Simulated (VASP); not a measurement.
**A VASP study of ZrN (PBEsol + D3(BJ)): structure first, properties next**

Wanted: the relaxed cell of ZrN and its properties. The steps: full relaxation (PBEsol + D3(BJ)), second relaxation, density, ELF and potential (PBEsol + D3(BJ)), band structure (PBEsol + D3(BJ)), total and projected DOS (PBEsol + D3(BJ)), core-level energies (PBEsol + D3(BJ)), zone-centre phonons (PBEsol + D3(BJ)) and field gradients at the nuclei (PBEsol + D3(BJ)). The start is a cell from a database of measured crystal structures.

Calculated with VASP 6.6.1; PBEsol with D3(BJ); plane waves and PAW (Zr_sv, N).

The database entry behind the starting cell differs from later determinations by our own check (an axis about 0.5 % long against later determinations), so it need not match the best structure at ambient conditions.

## 1. The starting structure

Before any relaxation, the start is as follows. It takes space group Fm-3m (No. 225, cubic). Conventional cell: a = 4.600 Å, b = 4.600 Å, c = 4.600 Å, α = 90.00°, β = 90.00°, γ = 90.00°. Nearest to Zr lie 6 N at 2.30 Å. Nearest to N lie 6 Zr at 2.30 Å. Farther neighbours and most contacts between anions are not listed.

Coordinates:

```cif
data_structure
_symmetry_space_group_name_H-M 'P 1'
_symmetry_Int_Tables_number 1
_cell_length_a 3.2527
_cell_length_b 3.2527
_cell_length_c 3.2527
_cell_angle_alpha 60.000
_cell_angle_beta 60.000
_cell_angle_gamma 60.000
_cell_volume 24.33
loop_
_atom_site_label
_atom_site_type_symbol
_atom_site_fract_x
_atom_site_fract_y
_atom_site_fract_z
_atom_site_occupancy
Zr1 Zr 0.50000 0.50000 0.50000 1
N2 N 0.00000 0.00000 0.00000 1
```

## 2. Full relaxation (PBEsol + D3(BJ))

The start need not lie at this functional's minimum. ISIF = 3 frees volume, shape and positions, and EDIFFG sets the threshold on forces and stress at which the search stops. PBEsol restores the gradient expansion of exchange and is tuned for the cells of solids. A dispersion term adds the long-range attraction that semilocal functionals lack. D3 with Becke-Johnson damping keeps a finite attraction at short range.

INCAR reads:

```
SYSTEM = ZrN
PREC = Accurate
ENCUT = 520
EDIFF = 1E-06
NELM = 100
ISMEAR = 0
SIGMA = 0.05
LREAL = .FALSE.
ALGO = Normal
GGA = PS
IVDW = 12
NBANDS = 14
LASPH = .TRUE.
LORBIT = 11
LWAVE = .FALSE.
LCHARG = .FALSE.
KPAR = 2
IBRION = 2
NSW = 60
ISIF = 3
EDIFFG = -0.01
```

POSCAR reads:

```
ZrN
1.0
    0.0000000000      2.3000000000      2.3000000000
    2.3000000000      0.0000000000      2.3000000000
    2.3000000000      2.3000000000      0.0000000000
Zr N
1 1
Direct
    0.5000000000      0.5000000000      0.5000000000
    0.0000000000      0.0000000000      0.0000000000
```

KPOINTS reads:

```
Automatic mesh
0
Gamma
8 8 8
0 0 0
```

PAW data sets: Zr_sv and N (PBE family, release 64).

On the command line:

```console
$ mpirun -np 2 vasp_std
```

The program printed:

```text
[banner, memory and clock lines left out]
running    2 mpi-ranks, on    1 nodes
 distrk:  each k-point on    1 cores,    2 groups
 distr:  one band on    1 cores,    1 groups

 POSCAR found type information on POSCAR ZrN
 POSCAR found :  2 types and       2 ions
|                                                                             |
|               ----> ADVICE to this user running VASP <----                  |
|                                                                             |
|     You enforced a specific xc type in the INCAR file but a different       |
|     [... a line on the potential file left out ...]
|     I HOPE YOU KNOW WHAT YOU ARE DOING!                                     |
|                                                                             |

 LDA part: xc-table for (Slater+PW92), standard interpolation
 POSCAR, INCAR and KPOINTS ok, starting setup
 FFT: planning ... GRIDC
 FFT: planning ... GRID_SOFT
 FFT: planning ... GRID
 WAVECAR not read
 entering main loop
       N       E                     dE             d eps       ncg     rms          rms(c)
DAV:   1     0.108325834703E+03    0.10833E+03   -0.88681E+03   812   0.118E+03
DAV:   2    -0.178507597831E+02   -0.12618E+03   -0.11896E+03  1034   0.324E+02
DAV:   3    -0.246907404549E+02   -0.68400E+01   -0.68116E+01  1336   0.662E+01
DAV:   4    -0.247539754156E+02   -0.63235E-01   -0.63186E-01   976   0.561E+00
DAV:   5    -0.247546329171E+02   -0.65750E-03   -0.65747E-03  1060   0.433E-01    0.218E+01
DAV:   6    -0.216738495727E+02    0.30808E+01   -0.83700E+00   908   0.276E+01    0.845E+00
DAV:   7    -0.215544597293E+02    0.11939E+00   -0.66992E-01   984   0.725E+00    0.679E+00
DAV:   8    -0.215271232135E+02    0.27337E-01   -0.26412E-01   920   0.470E+00    0.305E+00
DAV:   9    -0.215159245003E+02    0.11199E-01   -0.54682E-02   872   0.216E+00    0.105E+00
DAV:  10    -0.215153614344E+02    0.56307E-03   -0.20017E-03   994   0.491E-01    0.264E-01
DAV:  11    -0.215153010976E+02    0.60337E-04   -0.39012E-04   914   0.186E-01    0.791E-02
DAV:  12    -0.215152927842E+02    0.83134E-05   -0.20271E-05   998   0.380E-02    0.302E-03
DAV:  13    -0.215152927305E+02    0.53711E-07   -0.21035E-07   538   0.494E-03
   1 F= -.22341393E+02 E0= -.22340464E+02  d E =-.223414E+02
 curvature:   0.00 expect dE= 0.000E+00 dE for cont linesearch  0.000E+00
 trial: gam= 0.00000 g(F)=  0.719E-60 g(S)=  0.276E+00 ort = 0.000E+00 (trialstep = 0.100E+01)
 search vector abs. value=  0.276E+00
 bond charge predicted
       N       E                     dE             d eps       ncg     rms          rms(c)
DAV:   1    -0.234671653468E+02   -0.19519E+01   -0.73303E+01   884   0.892E+01    0.228E+01
DAV:   2    -0.215054569222E+02    0.19617E+01   -0.32269E+00   920   0.201E+01    0.640E+00
DAV:   3    -0.211632747625E+02    0.34218E+00   -0.21798E+00  1102   0.124E+01    0.313E+00
DAV:   4    -0.212064699734E+02   -0.43195E-01   -0.44927E-02  1016   0.201E+00    0.145E+00
DAV:   5    -0.212362126742E+02   -0.29743E-01   -0.45975E-02  1242   0.118E+00    0.472E-01
DAV:   6    -0.212413564787E+02   -0.51438E-02   -0.77357E-03  1326   0.560E-01    0.134E-01
DAV:   7    -0.212413937747E+02   -0.37296E-04   -0.21005E-04   830   0.175E-01    0.193E-02
DAV:   8    -0.212413942506E+02   -0.47591E-06   -0.24039E-05  1136   0.440E-02    0.165E-02
DAV:   9    -0.212413918614E+02    0.23891E-05   -0.25469E-06   852   0.160E-02    0.299E-03
DAV:  10    -0.212413920158E+02   -0.15442E-06   -0.67304E-07   542   0.602E-03
   2 F= -.22198258E+02 E0= -.22197335E+02  d E =0.143135E+00
[...]
3 F= -.22391957E+02 E0= -.22391030E+02  d E =-.505637E-01
 curvature:  -0.16 expect dE=-0.389E-04 dE for cont linesearch -0.389E-04
 ZBRENT: interpolating
 opt :   0.3545  next Energy=   -22.391994 (dE=-0.506E-01)
 bond charge predicted
       N       E                     dE             d eps       ncg     rms          rms(c)
DAV:   1    -0.215224270750E+02    0.91631E-03   -0.55872E-03   890   0.788E-01    0.179E-01
DAV:   2    -0.215222828493E+02    0.14423E-03   -0.32291E-04   968   0.196E-01    0.535E-02
DAV:   3    -0.215222547086E+02    0.28141E-04   -0.17230E-04  1188   0.107E-01    0.230E-02
DAV:   4    -0.215222584949E+02   -0.37863E-05   -0.26740E-06   936   0.169E-02    0.121E-02
DAV:   5    -0.215222625674E+02   -0.40725E-05   -0.33706E-06  1094   0.987E-03    0.358E-03
DAV:   6    -0.215222633794E+02   -0.81204E-06   -0.25050E-07   502   0.416E-03
   4 F= -.22392002E+02 E0= -.22391075E+02  d E =-.506086E-01
 curvature:  -0.15 expect dE=-0.103E-05 dE for cont linesearch -0.103E-05
 trial: gam=-0.00499 g(F)=  0.719E-60 g(S)=  0.694E-05 ort = 0.139E-02 (trialstep = 0.871E+00)
 search vector abs. value=  0.274E-09
 reached required accuracy - stopping structural energy minimisation
```

It took 26 s on 2 MPI ranks of AMD EPYC 7R43, shared host; peak memory 0.25 GiB.

The logs omit lines about the potential files and the build; timing stands in the text.

OUTCAR, selected parts (step 2):

```text
ion  position               nearest neighbor table
   1  0.500  0.500  0.500-   2 2.30   2 2.30   2 2.30   2 2.30   2 2.30   2 2.30
   2  0.000  0.000  0.000-   1 2.30   1 2.30   1 2.30   1 2.30   1 2.30   1 2.30

  LATTYP: Found a face centered cubic cell.
 ALAT       =     4.6000000000

 Subroutine GETGRP returns: Found 48 space group operations
 (whereof 48 operations were pure point group operations)

The static configuration has the point symmetry O_h .

 Found     29 irreducible k-points:

   k-points           NKPTS =     29   k-points in BZ     NKDIM =     29   number of bands    NBANDS=     14

   dimension x,y,z NGX =    24 NGY =   24 NGZ =   24
   dimension x,y,z NGXF=    48 NGYF=   48 NGZF=   48

   ENCUT  =  520.0 eV  38.22 Ry    6.18 a.u.   6.05  6.05  6.05*2*pi/ulx,y,z

   NELECT =      17.0000    total number of electrons

 k-points in reciprocal lattice and weights: Automatic mesh
   0.00000000  0.00000000  0.00000000       0.002
   0.12500000  0.00000000  0.00000000       0.016
   0.25000000  0.00000000  0.00000000       0.016
   0.37500000  0.00000000  0.00000000       0.016
   0.50000000  0.00000000  0.00000000       0.008
   0.12500000  0.12500000  0.00000000       0.012
   0.25000000  0.12500000  0.00000000       0.047
   0.37500000  0.12500000  0.00000000       0.047
   0.50000000  0.12500000  0.00000000       0.047
[...]
-0.37500000  0.50000000  0.12500000       0.023
  -0.25000000  0.50000000  0.25000000       0.012

 Edisp (eV)   -0.86861

 average (electrostatic) potential at core
       1 -71.4430       2 -57.1114

 E-fermi :  12.3430

 k-point     1 :       0.0000    0.0000    0.0000
  band No.  band energies     occupation
    ...
      7       9.6771      2.00000
      8       9.6771      2.00000
      9      11.9079      2.00000
     10      11.9079      2.00000
     11      11.9079      2.00000
     12      14.0104      0.00000
     13      14.0104      0.00000
     14      15.6091      0.00000

 k-point     2 :       0.1250    0.0000    0.0000
  band No.  band energies     occupation
    ...
      5      -3.6688      2.00000
      6       8.4990      2.00000
      7       8.8521      2.00000
      8       8.8521      2.00000
      9      12.2985      1.79215
     10      12.3711      0.42694
     11      12.3711      0.42694
     12      15.1332      0.00000
     13      15.1332      0.00000
     14      16.4621      0.00000

 k-point     3 :       0.2500    0.0000    0.0000
  band No.  band energies     occupation
    ...
      4     -14.6587      2.00000
      5      -2.8381      2.00000
      6       6.5988      2.00000
      7       7.6184      2.00000
      8       7.6184      2.00000
      9      13.0124      0.00000
     10      13.4818      0.00000
     11      13.4818      0.00000
     12      17.3486      0.00000
     13      17.3486      0.00000
    ...

 Edisp (eV)   -0.86974

  Total      -0.00979    -0.00979    -0.00979    -0.00000    -0.00000     0.00000
  in kB      -0.67835    -0.67835    -0.67835    -0.00000    -0.00000     0.00000
  external pressure =       -0.68 kB  Pullay stress =        0.00 kB

  energy-cutoff  :      520.00
  volume of cell :       23.13
      direct lattice vectors                 reciprocal lattice vectors
     0.000000000  2.261560099  2.261560099    -0.221086320  0.221086320  0.221086320
     2.261560099  0.000000000  2.261560099     0.221086320 -0.221086320  0.221086320
     2.261560099  2.261560099 -0.000000000     0.221086320  0.221086320 -0.221086320

 POSITION                                       TOTAL-FORCE (eV/Angst)
 -----------------------------------------------------------------------------------
      2.26156      2.26156      2.26156         0.000000     -0.000000      0.000000
      4.52312      4.52312      4.52312        -0.000000      0.000000     -0.000000
 -----------------------------------------------------------------------------------
    total drift:                                0.000000     -0.000000     -0.000000

  FREE ENERGIE OF THE ION-ELECTRON SYSTEM (eV)
  ---------------------------------------------------
  free  energy   TOTEN  =       -22.3920016843 eV

  energy  without entropy=      -22.3901473455  energy(sigma->0) =      -22.39107451

 reached required accuracy - stopping structural energy minimisation

 total charge
# of ion       s       p       d       tot
------------------------------------------
    1        2.171   6.041   1.729   9.942
    2        1.237   2.488   0.000   3.726
--------------------------------------------------
tot          3.408   8.530   1.729  13.668

[... 3 further parts left out ...]
```

This run has no spin polarisation. Its electron count is odd, so without a moment it is a metal by construction. The k-mesh is coarse for a metal. The PAW data sets were made with PBE, which is usual practice but a small mismatch for other functionals. The run keeps the 48 symmetry operations of its start, so it cannot find a distortion of lower symmetry.

Step by step:

| step | energy less that of the first step (eV) | largest force (eV/Å) | pressure (GPa) | volume (Å³) |
| --- | --- | --- | --- | --- |
| 1 | 0.0000 | 0.0000 | -12.87 | 24.33 |
| 2 | 0.1431 | 0.0000 | 32.48 | 21.05 |
| 3 | -0.0506 | 0.0000 | -0.41 | 23.16 |
| 4 | -0.0506 | 0.0000 | -0.07 | 23.13 |

| conventional cell, symmetrised | before | after | change |
| --- | --- | --- | --- |
| a (Å) | 4.600 | 4.523 | -1.7 % |
| b (Å) | 4.600 | 4.523 | -1.7 % |
| c (Å) | 4.600 | 4.523 | -1.7 % |
| volume (Å³/atom) | 12.17 | 11.57 | -4.9 % |

Final coordinates:

```
Zr N
1.0
     0.00000    2.26156    2.26156
     2.26156    0.00000    2.26156
     2.26156    2.26156    0.00000
Zr N
1 1
Cartesian
  2.2616 2.2616 2.2616
  0.0000 0.0000 0.0000
```

This step gave:

```
electrons                       : 17
bands                           : 14
irreducible k-points            : 29
symmetry operations             : 48
free energy (TOTEN)             : -22.39 eV
energy at zero smearing         : -22.39 eV
Fermi energy                    : 12.34 eV
pressure                        : -0.06784 GPa
metallic                        : yes
SCF cycles over all ionic steps : 38
```

It ends with forces that vanish by symmetry and a pressure of -0.07 GPa. The volume lies -4.9 % from that of the database's start, which holds the thermal and zero-point expansion of its experiment.

## 3. Second relaxation

The basis stayed that of the start cell while the cell moved. A rerun from the cell reached resets it; the error of the finite cutoff stays. The mesh changes with the cell too.

INCAR is that of step 2.

POSCAR reads:

```
ZrN
1.0
    0.0000000000      2.2615600991      2.2615600991
    2.2615600991      0.0000000000      2.2615600991
    2.2615600991      2.2615600991      0.0000000000
Zr N
1 1
Direct
    0.5000000000      0.5000000000      0.5000000000
    0.0000000000      0.0000000000      0.0000000000
```

KPOINTS reads:

```
Automatic mesh
0
Gamma
9 9 9
0 0 0
```

On the command line:

```console
$ mpirun -np 2 vasp_std
```

The program printed:

```text
[banner, memory and clock lines left out]
running    2 mpi-ranks, on    1 nodes
 distrk:  each k-point on    1 cores,    2 groups
 distr:  one band on    1 cores,    1 groups

 POSCAR found type information on POSCAR ZrN
 POSCAR found :  2 types and       2 ions
 [... a notice as in an earlier step ...]

 LDA part: xc-table for (Slater+PW92), standard interpolation
 POSCAR, INCAR and KPOINTS ok, starting setup
 FFT: planning ... GRIDC
 FFT: planning ... GRID_SOFT
 FFT: planning ... GRID
 WAVECAR not read
 entering main loop
       N       E                     dE             d eps       ncg     rms          rms(c)
DAV:   1     0.112806373965E+03    0.11281E+03   -0.89757E+03   980   0.121E+03
DAV:   2    -0.179435454179E+02   -0.13075E+03   -0.12407E+03  1256   0.332E+02
DAV:   3    -0.246671172595E+02   -0.67236E+01   -0.66939E+01  1566   0.662E+01
DAV:   4    -0.247573067700E+02   -0.90190E-01   -0.90181E-01  1158   0.580E+00
DAV:   5    -0.247582823527E+02   -0.97558E-03   -0.97557E-03  1298   0.494E-01    0.243E+01
DAV:   6    -0.216738788278E+02    0.30844E+01   -0.81024E+00  1114   0.280E+01    0.951E+00
DAV:   7    -0.215783405819E+02    0.95538E-01   -0.61922E-01  1140   0.711E+00    0.764E+00
DAV:   8    -0.215602541649E+02    0.18086E-01   -0.25249E-01  1148   0.455E+00    0.365E+00
DAV:   9    -0.215473371213E+02    0.12917E-01   -0.61190E-02  1100   0.220E+00    0.121E+00
DAV:  10    -0.215468348693E+02    0.50225E-03   -0.20545E-03  1228   0.500E-01    0.407E-01
DAV:  11    -0.215467329333E+02    0.10194E-03   -0.51879E-04  1082   0.220E-01    0.766E-02
DAV:  12    -0.215467263895E+02    0.65438E-05   -0.15616E-05  1228   0.375E-02    0.473E-03
DAV:  13    -0.215467262891E+02    0.10042E-06   -0.41777E-07   640   0.684E-03
   1 F= -.22416465E+02 E0= -.22415298E+02  d E =-.224165E+02
 curvature:   0.00 expect dE= 0.000E+00 dE for cont linesearch  0.000E+00
 trial: gam= 0.00000 g(F)=  0.455E-59 g(S)=  0.154E-03 ort = 0.000E+00 (trialstep = 0.100E+01)
 search vector abs. value=  0.154E-03
 bond charge predicted
       N       E                     dE             d eps       ncg     rms          rms(c)
DAV:   1    -0.215448337385E+02    0.18927E-02   -0.38086E-02  1058   0.206E+00    0.473E-01
DAV:   2    -0.215438412485E+02    0.99249E-03   -0.22013E-03  1154   0.512E-01    0.141E-01
DAV:   3    -0.215436496130E+02    0.19164E-03   -0.11973E-03  1458   0.281E-01    0.609E-02
DAV:   4    -0.215436725021E+02   -0.22889E-04   -0.18091E-05  1226   0.441E-02    0.317E-02
DAV:   5    -0.215436952233E+02   -0.22721E-04   -0.24121E-05  1552   0.262E-02    0.956E-03
DAV:   6    -0.215436987681E+02   -0.35448E-05   -0.25912E-06  1376   0.106E-02    0.262E-03
DAV:   7    -0.215436988361E+02   -0.68032E-07   -0.56149E-08   556   0.230E-03
   2 F= -.22416388E+02 E0= -.22415221E+02  d E =0.767352E-04
 trial-energy change:    0.000077  1 .order    0.000075   -0.000154    0.000304
 step:   0.3354(harm=  0.3354)  dis= 0.00000  next Energy=   -22.416490 (dE=-0.257E-04)
 bond charge predicted
       N       E                     dE             d eps       ncg     rms          rms(c)
DAV:   1    -0.215462639996E+02   -0.25652E-02   -0.16805E-02  1052   0.137E+00    0.313E-01
DAV:   2    -0.215458327027E+02    0.43130E-03   -0.98100E-04  1172   0.341E-01    0.936E-02
DAV:   3    -0.215457489842E+02    0.83718E-04   -0.52805E-04  1452   0.187E-01    0.404E-02
DAV:   4    -0.215457564648E+02   -0.74806E-05   -0.79715E-06  1232   0.294E-02    0.210E-02
DAV:   5    -0.215457627882E+02   -0.63234E-05   -0.10560E-05  1546   0.174E-02    0.636E-03
DAV:   6    -0.215457629042E+02   -0.11599E-06   -0.86748E-07   854   0.704E-03
   3 F= -.22416490E+02 E0= -.22415323E+02  d E =-.253166E-04
 curvature:  -0.17 expect dE=-0.464E-07 dE for cont linesearch -0.464E-07
 trial: gam= 0.00000 g(F)=  0.190E-59 g(S)=  0.277E-06 ort =-0.652E-05 (trialstep = 0.867E+00)
 search vector abs. value=  0.277E-06
 reached required accuracy - stopping structural energy minimisation
```

Elapsed: 19 s, on 2 MPI ranks; peak memory 0.22 GiB.

OUTCAR, selected parts (step 3):

```text
  LATTYP: Found a face centered cubic cell.
 ALAT       =     4.5231201982

The static configuration has the point symmetry O_h .

 Found     35 irreducible k-points:

   k-points           NKPTS =     35   k-points in BZ     NKDIM =     35   number of bands    NBANDS=     14

   ENCUT  =  520.0 eV  38.22 Ry    6.18 a.u.   5.95  5.95  5.95*2*pi/ulx,y,z

   NELECT =      17.0000    total number of electrons

 Edisp (eV)   -0.87269

 E-fermi :  12.3236

 k-point     1 :       0.0000    0.0000    0.0000
  band No.  band energies     occupation
    ...
      7       9.6739      2.00000
      8       9.6739      2.00000
      9      11.9269      2.00000
     10      11.9269      2.00000
     11      11.9269      2.00000
     12      14.0331      0.00000
     13      14.0331      0.00000
     14      15.6300      0.00000

 k-point     2 :       0.1111    0.0000    0.0000
  band No.  band energies     occupation
    ...
      7       8.9906      2.00000
      8       8.9906      2.00000
      9      12.2550      1.94752
     10      12.3018      1.46234
     11      12.3018      1.46233
     12      14.9462      0.00000
     13      14.9462      0.00000
     14      16.3217      0.00000

 Edisp (eV)   -0.87073

  Total       0.00196     0.00196     0.00196    -0.00000    -0.00000     0.00000
  in kB       0.13562     0.13562     0.13562    -0.00000    -0.00000     0.00000
  external pressure =        0.14 kB  Pullay stress =        0.00 kB

  energy-cutoff  :      520.00
  volume of cell :       23.11
      direct lattice vectors                 reciprocal lattice vectors
     0.000000000  2.260717239  2.260717239    -0.221168747  0.221168747  0.221168747
     2.260717239  0.000000000  2.260717239     0.221168747 -0.221168747  0.221168747
     2.260717239  2.260717239  0.000000000     0.221168747  0.221168747 -0.221168747

 POSITION                                       TOTAL-FORCE (eV/Angst)
 -----------------------------------------------------------------------------------
      2.26072      2.26072      2.26072         0.000000     -0.000000     -0.000000
      0.00000      0.00000      0.00000        -0.000000      0.000000      0.000000
 -----------------------------------------------------------------------------------
    total drift:                                0.000000     -0.000000      0.000000

  FREE ENERGIE OF THE ION-ELECTRON SYSTEM (eV)
  ---------------------------------------------------
  free  energy   TOTEN  =       -22.4164899107 eV

  energy  without entropy=      -22.4141559994  energy(sigma->0) =      -22.41532296

 total charge
# of ion       s       p       d       tot
------------------------------------------
    1        2.171   6.041   1.735   9.948
    2        1.239   2.487   0.000   3.726
--------------------------------------------------
tot          3.410   8.528   1.735  13.673

[... 3 parts as in an earlier step ...]

[... 7 further parts left out ...]
```

Little changed from the start: no atom moved by 0.005 Å and no cell edge by 0.1 %.

This step gave:

| Property | Result |
| --- | --- |
| irreducible k-points | 35 |
| free energy (TOTEN) | -22.42 eV |
| energy at zero smearing | -22.42 eV |
| Fermi energy | 12.32 eV |
| pressure | 0.01356 GPa |
| SCF cycles over all ionic steps | 26 |

It ends with forces that vanish by symmetry and a pressure of 0.01 GPa. The volume moved by only 0.11 %, so the volume is settled.

(Continued in part 2 of 4.)

[Lines on the potential files, build, host, timing and source positions are cut from VASP's logs without a mark.]

[Logs are printed without paths, hosts, clocks, repeated set-up lines and the standing remarks that a program may print on its own settings, such as how far it seeks lower states.]

[Hosts, paths, dates, database ids (printed as entryN), source tags and the programs' standing remarks are cut or masked in the printed files.]

[A measured line is paired with the nearest computed mode of its activity, which favours agreement.]

[In band tables of VASP the shares of atoms and orbitals are scaled to a sum of 1 inside the atoms' spheres.]
